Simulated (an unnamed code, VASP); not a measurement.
## SiO2 (P3_121) in two plane-wave programs

One calculation is typed for both programs; each brings its own data sets. How far apart do they land? The cell is taken from a series of runs on this material, whose earlier steps may have relaxed, scaled, displaced or heated it; both programs get it as it stands.

Calculated with the unnamed code; plane waves, with VASP 6.6.1 beside it; PBE0 form with 25 % exact exchange.

### 1. The structure

Symmetry: P3_121, No. 152, trigonal system. The conventional cell has a = 4.948 Å, b = 4.948 Å, c = 5.441 Å, α = 90.00°, β = 90.00°, γ = 120.00°. Nearest to Si lie 4 O at 1.62 Å. Nearest to O lie 2 Si at 1.62 Å. Farther neighbours and most contacts between anions are not listed.

### 2. VASP: single point, PBE0 form with 25 % exact exchange

With cell and atoms fixed, the geometry can't cause a difference; cores, projectors, grids and the points listed under the comparison can.

Lines of VASP's logs that name or quote its potential files are left out.

The run reads the wave functions of an earlier VASP run, which isn't shown here.

Contents of INCAR:

```
SYSTEM = SiO2
PREC = Accurate
ENCUT = 520
EDIFF = 1E-06
NELM = 100
ISMEAR = 0
SIGMA = 0.01
LREAL = .FALSE.
ALGO = Normal
LHFCALC = .TRUE.
AEXX = 0.25
GGA = PE
LASPH = .TRUE.
NBANDS = 66
PRECFOCK = Fast
LORBIT = 11
LWAVE = .FALSE.
LCHARG = .FALSE.
ISIF = 2
```

Contents of POSCAR:

```
SiO2
1.0
    4.9484137300      0.0000000000      0.0000000000
   -2.4742068700      4.2854520000      0.0000000000
    0.0000000000      0.0000000000     10.8826433400
Si O
6 12
Direct
    0.5297200000      0.5297200000      0.0000000000
    0.0000000000      0.4702800000      0.3333300000
    0.4702900000      0.0000000000      0.1666700000
    0.5297200000      0.5297200000      0.5000000000
    0.0000000000      0.4702800000      0.8333300000
    0.4702900000      0.0000000000      0.6666700000
    0.2670800000      0.4124900000      0.3926900000
    0.5875100000      0.8546000000      0.0593600000
    0.1454000000      0.7329200000      0.2260300000
    0.4124900000      0.2670800000      0.1073100000
    0.7329200000      0.1454100000      0.2739700000
    0.8546000000      0.5875100000      0.4406400000
    0.2670800000      0.4124900000      0.8926900000
    0.5875100000      0.8546000000      0.5593600000
    0.1454000000      0.7329200000      0.7260300000
    0.4124900000      0.2670800000      0.6073100000
    0.7329200000      0.1454100000      0.7739700000
    0.8546000000      0.5875100000      0.9406400000
```

Contents of KPOINTS:

```
Automatic mesh
0
Gamma
2 2 1
0 0 0
```

The projector-augmented-wave data sets are Si and O (PBE family, release 64).

Run with:

```console
export OMP_NUM_THREADS=3
mpirun -np 1 vasp_std
```

Numbers of over 12 decimals in the logs are rounded to 6 here.

The log of the run:

```text
[banner, memory and clock lines left out]
running    1 mpi-ranks, on    1 nodes
 distrk:  each k-point on    1 cores,    1 groups
 distr:  one band on    1 cores,    1 groups
 Offloading initialized ...    1 GPUs detected
 POSCAR found type information on POSCAR SiO
 POSCAR found :  2 types and      18 ions
|                                                                             |
|               ----> ADVICE to this user running VASP <----                  |
|                                                                             |
|     You have a (more or less) 'large supercell' and for larger cells it     |
|     might be more efficient to use real-space projection operators.         |
|     Therefore, try LREAL= Auto in the INCAR file.                           |
|     Mind: For very accurate calculation, you might also keep the            |
|     reciprocal projection scheme (i.e. LREAL=.FALSE.).                      |
|                                                                             |

 LDA part: xc-table for (Slater+PW92), standard interpolation
 found WAVECAR, reading the header
 POSCAR, INCAR and KPOINTS ok, starting setup
 FFT: planning ... GRIDC
 FFT: planning ... GRID_SOFT
 FFT: planning ... GRID
 reading WAVECAR
 the WAVECAR file was read successfully
 initial charge from wavefunction
 entering main loop
       N       E                     dE             d eps       ncg     rms          rms(c)
DAV:   1    -0.184801689951E+03   -0.18480E+03   -0.24841E+00   600   0.783E+00    0.762E+00
DAV:   2    -0.184831440807E+03   -0.29751E-01   -0.11221E-01   640   0.133E+00    0.570E+00
DAV:   3    -0.184822567851E+03    0.88730E-02   -0.87841E-03   640   0.358E-01    0.344E+00
DAV:   4    -0.184820574027E+03    0.19938E-02   -0.33391E-03   640   0.203E-01    0.197E+00
DAV:   5    -0.184820014519E+03    0.55951E-03   -0.42787E-04   632   0.902E-02    0.111E+00
DAV:   6    -0.184819816661E+03    0.19786E-03   -0.11894E-04   640   0.584E-02    0.630E-01
DAV:   7    -0.184819761348E+03    0.55313E-04   -0.35677E-05   640   0.337E-02    0.358E-01
DAV:   8    -0.184819745541E+03    0.15807E-04   -0.90210E-06   640   0.166E-02    0.204E-01
DAV:   9    -0.184819741581E+03    0.39607E-05   -0.32802E-06   536   0.922E-03    0.116E-01
DAV:  10    -0.184819741045E+03    0.53517E-06   -0.12703E-06   448   0.610E-03
   1 F= -.18481974E+03 E0= -.18481974E+03  d E =-.220392E-20
```

OUTCAR, selected parts (step 2):

```text
ion  position               nearest neighbor table
   1  0.530  0.530  0.000-  18 1.62   8 1.62  13 1.62  10 1.62   3 3.08   5 3.08   5 3.08   3 3.08

  LATTYP: Found a hexagonal cell.
 ALAT       =     4.9484137300
 C/A-ratio  =     2.1992185645

 Subroutine GETGRP returns: Found  1 space group operations
 (whereof  1 operations were pure point group operations)

The static configuration has the point symmetry C_1 .

 Found      4 irreducible k-points:

   k-points           NKPTS =      4   k-points in BZ     NKDIM =      4   number of bands    NBANDS=     66

   dimension x,y,z NGX =    40 NGY =   40 NGZ =   84
   dimension x,y,z NGXF=    80 NGYF=   80 NGZF=  168

   ENCUT  =  520.0 eV  38.22 Ry    6.18 a.u.   9.20  9.20 20.23*2*pi/ulx,y,z

   NELECT =      96.0000    total number of electrons

 k-points in reciprocal lattice and weights: Automatic mesh
   0.00000000  0.00000000  0.00000000       0.250
   0.50000000  0.00000000  0.00000000       0.250
   0.00000000  0.50000000  0.00000000       0.250
   0.50000000  0.50000000  0.00000000       0.250

  exchange ACFDT corr.  =         0.00000000  see jH, gK, PRB 81, 115126

 average (electrostatic) potential at core
       1 -82.6856       2 -82.6852       3 -82.6853       4 -82.6856       5 -82.6852
       6 -82.6853       7 -65.9354       8 -65.9355       9 -65.9354      10 -65.9352
      11 -65.9358      12 -65.9353      13 -65.9354      14 -65.9355      15 -65.9354
      16 -65.9352      17 -65.9358      18 -65.9353

 E-fermi :  -0.7997

 k-point     1 :       0.0000    0.0000    0.0000
  band No.  band energies     occupation
    ...
     44      -1.1441      2.00000
     45      -1.1439      2.00000
     46      -1.0576      2.00000
     47      -1.0575      2.00000
     48      -0.9234      2.00000
     49       7.6590      0.00000
     50       9.6805      0.00000
     51       9.6806      0.00000
     52      10.8149      0.00000
     53      11.1237      0.00000
    ...

 k-point     2 :       0.5000    0.0000    0.0000
  band No.  band energies     occupation
    ...
     44      -1.6270      2.00000
     45      -1.4410      2.00000
     46      -1.1013      2.00000
     47      -1.0199      2.00000
     48      -0.8646      2.00000
     49      10.0203      0.00000
     50      10.7559      0.00000
     51      10.7721      0.00000
     52      11.2422      0.00000
     53      11.4385      0.00000
    ...

 k-point     3 :       0.0000    0.5000    0.0000
  band No.  band energies     occupation
    ...
     44      -1.6268      2.00000
     45      -1.4410      2.00000
     46      -1.1014      2.00000
     47      -1.0199      2.00000
     48      -0.8645      2.00000
     49      10.0203      0.00000
     50      10.7559      0.00000
     51      10.7720      0.00000
     52      11.2422      0.00000
     53      11.4383      0.00000
    ...

  Total       -4.2350243     -4.2220712     -4.1455878      0.0110214      0.0021892      0.0025380
  in kB      -29.4014975    -29.3115712    -28.7805880      0.0765159      0.0151986      0.0176201
  external PRESSURE =     -29.1645522 kB  Pullay stress =       0.0000000 kB

  energy-cutoff  :      520.00
  volume of cell :      230.78
      direct lattice vectors                 reciprocal lattice vectors
     4.948413730  0.000000000  0.000000000     0.202084962  0.116673807 -0.000000000
    -2.474206870  4.285452000  0.000000000     0.000000000  0.233347614  0.000000000
     0.000000000  0.000000000 10.882643340     0.000000000 -0.000000000  0.091889440

 POSITION                                       TOTAL-FORCE (eV/Angst)
 -----------------------------------------------------------------------------------
      1.31064      2.27009      0.00000         0.016548      0.027990      0.000034
     -1.16357      2.01536      3.62751         0.016190     -0.028282      0.001318
      2.32719      0.00000      1.81381        -0.035459     -0.000670     -0.001049
      1.31064      2.27009      5.44132         0.016548      0.027990      0.000034
     -1.16357      2.01536      9.06883         0.016190     -0.028282      0.001318
      2.32719      0.00000      7.25513        -0.035459     -0.000670     -0.001049
      0.30104      1.76771      4.27351        -0.104133      0.205092      0.139810
      0.79279      3.66235      0.64599        -0.123876     -0.195313      0.137909
     -1.09390      3.14089      2.45980         0.231375     -0.009564      0.137234
      1.38036      1.14456      1.16782         0.230088      0.011988     -0.139611
      3.26702      0.62315      2.98152        -0.123828      0.193991     -0.137438
      2.77529      2.51775      4.79533        -0.106903     -0.205232     -0.138207
      0.30104      1.76771      9.71483        -0.104133      0.205092      0.139810
      0.79279      3.66235      6.08732        -0.123876     -0.195313      0.137909
     -1.09390      3.14089      7.90113         0.231375     -0.009564      0.137234
      1.38036      1.14456      6.60914         0.230088      0.011988     -0.139611
      3.26702      0.62315      8.42284        -0.123828      0.193991     -0.137438
      2.77529      2.51775     10.23665        -0.106903     -0.205232     -0.138207
 -----------------------------------------------------------------------------------
    total drift:                                0.000005     -0.000009      0.000002

  FREE ENERGIE OF THE ION-ELECTRON SYSTEM (eV)
  ---------------------------------------------------
  free  energy   TOTEN  =      -184.8197410454 eV

  energy  without entropy=     -184.8197410454  energy(sigma->0) =     -184.81974105

 total charge
# of ion       s       p       d       tot
------------------------------------------
    1        0.650   0.996   0.000   1.646
    2        0.650   0.996   0.000   1.646
    3        0.650   0.996   0.000   1.646
    4        0.650   0.996   0.000   1.646
    5        0.650   0.996   0.000   1.646
    6        0.650   0.996   0.000   1.646
    7        1.555   3.719   0.000   5.274
    8        1.555   3.719   0.000   5.274
    9        1.555   3.719   0.000   5.274
   10        1.555   3.719   0.000   5.274
   11        1.555   3.719   0.000   5.274
   12        1.555   3.719   0.000   5.274
   13        1.555   3.719   0.000   5.274
   14        1.555   3.719   0.000   5.274
   15        1.555   3.719   0.000   5.274
   16        1.555   3.719   0.000   5.274
   17        1.555   3.719   0.000   5.274
   18        1.555   3.719   0.000   5.274
--------------------------------------------------
tot         22.559  50.603   0.000  73.162

[... 1 further part left out ...]
```

The run ends at a pressure of -2.92 GPa, with forces up to 0.27 eV/Å.

(Part 1 of 2 ends here.)

[Lines on the potential files, build, host, timing and source positions are cut from VASP's logs without a mark.]

[Logs are printed without paths, hosts, clocks, repeated set-up lines and the standing remarks that a program may print on its own settings, such as how far it seeks lower states.]

[Hosts, paths, dates, database ids (printed as entryN), source tags and the programs' standing remarks are cut or masked in the printed files.]

[VASP runs that did not converge can be left out without a line of their own.]
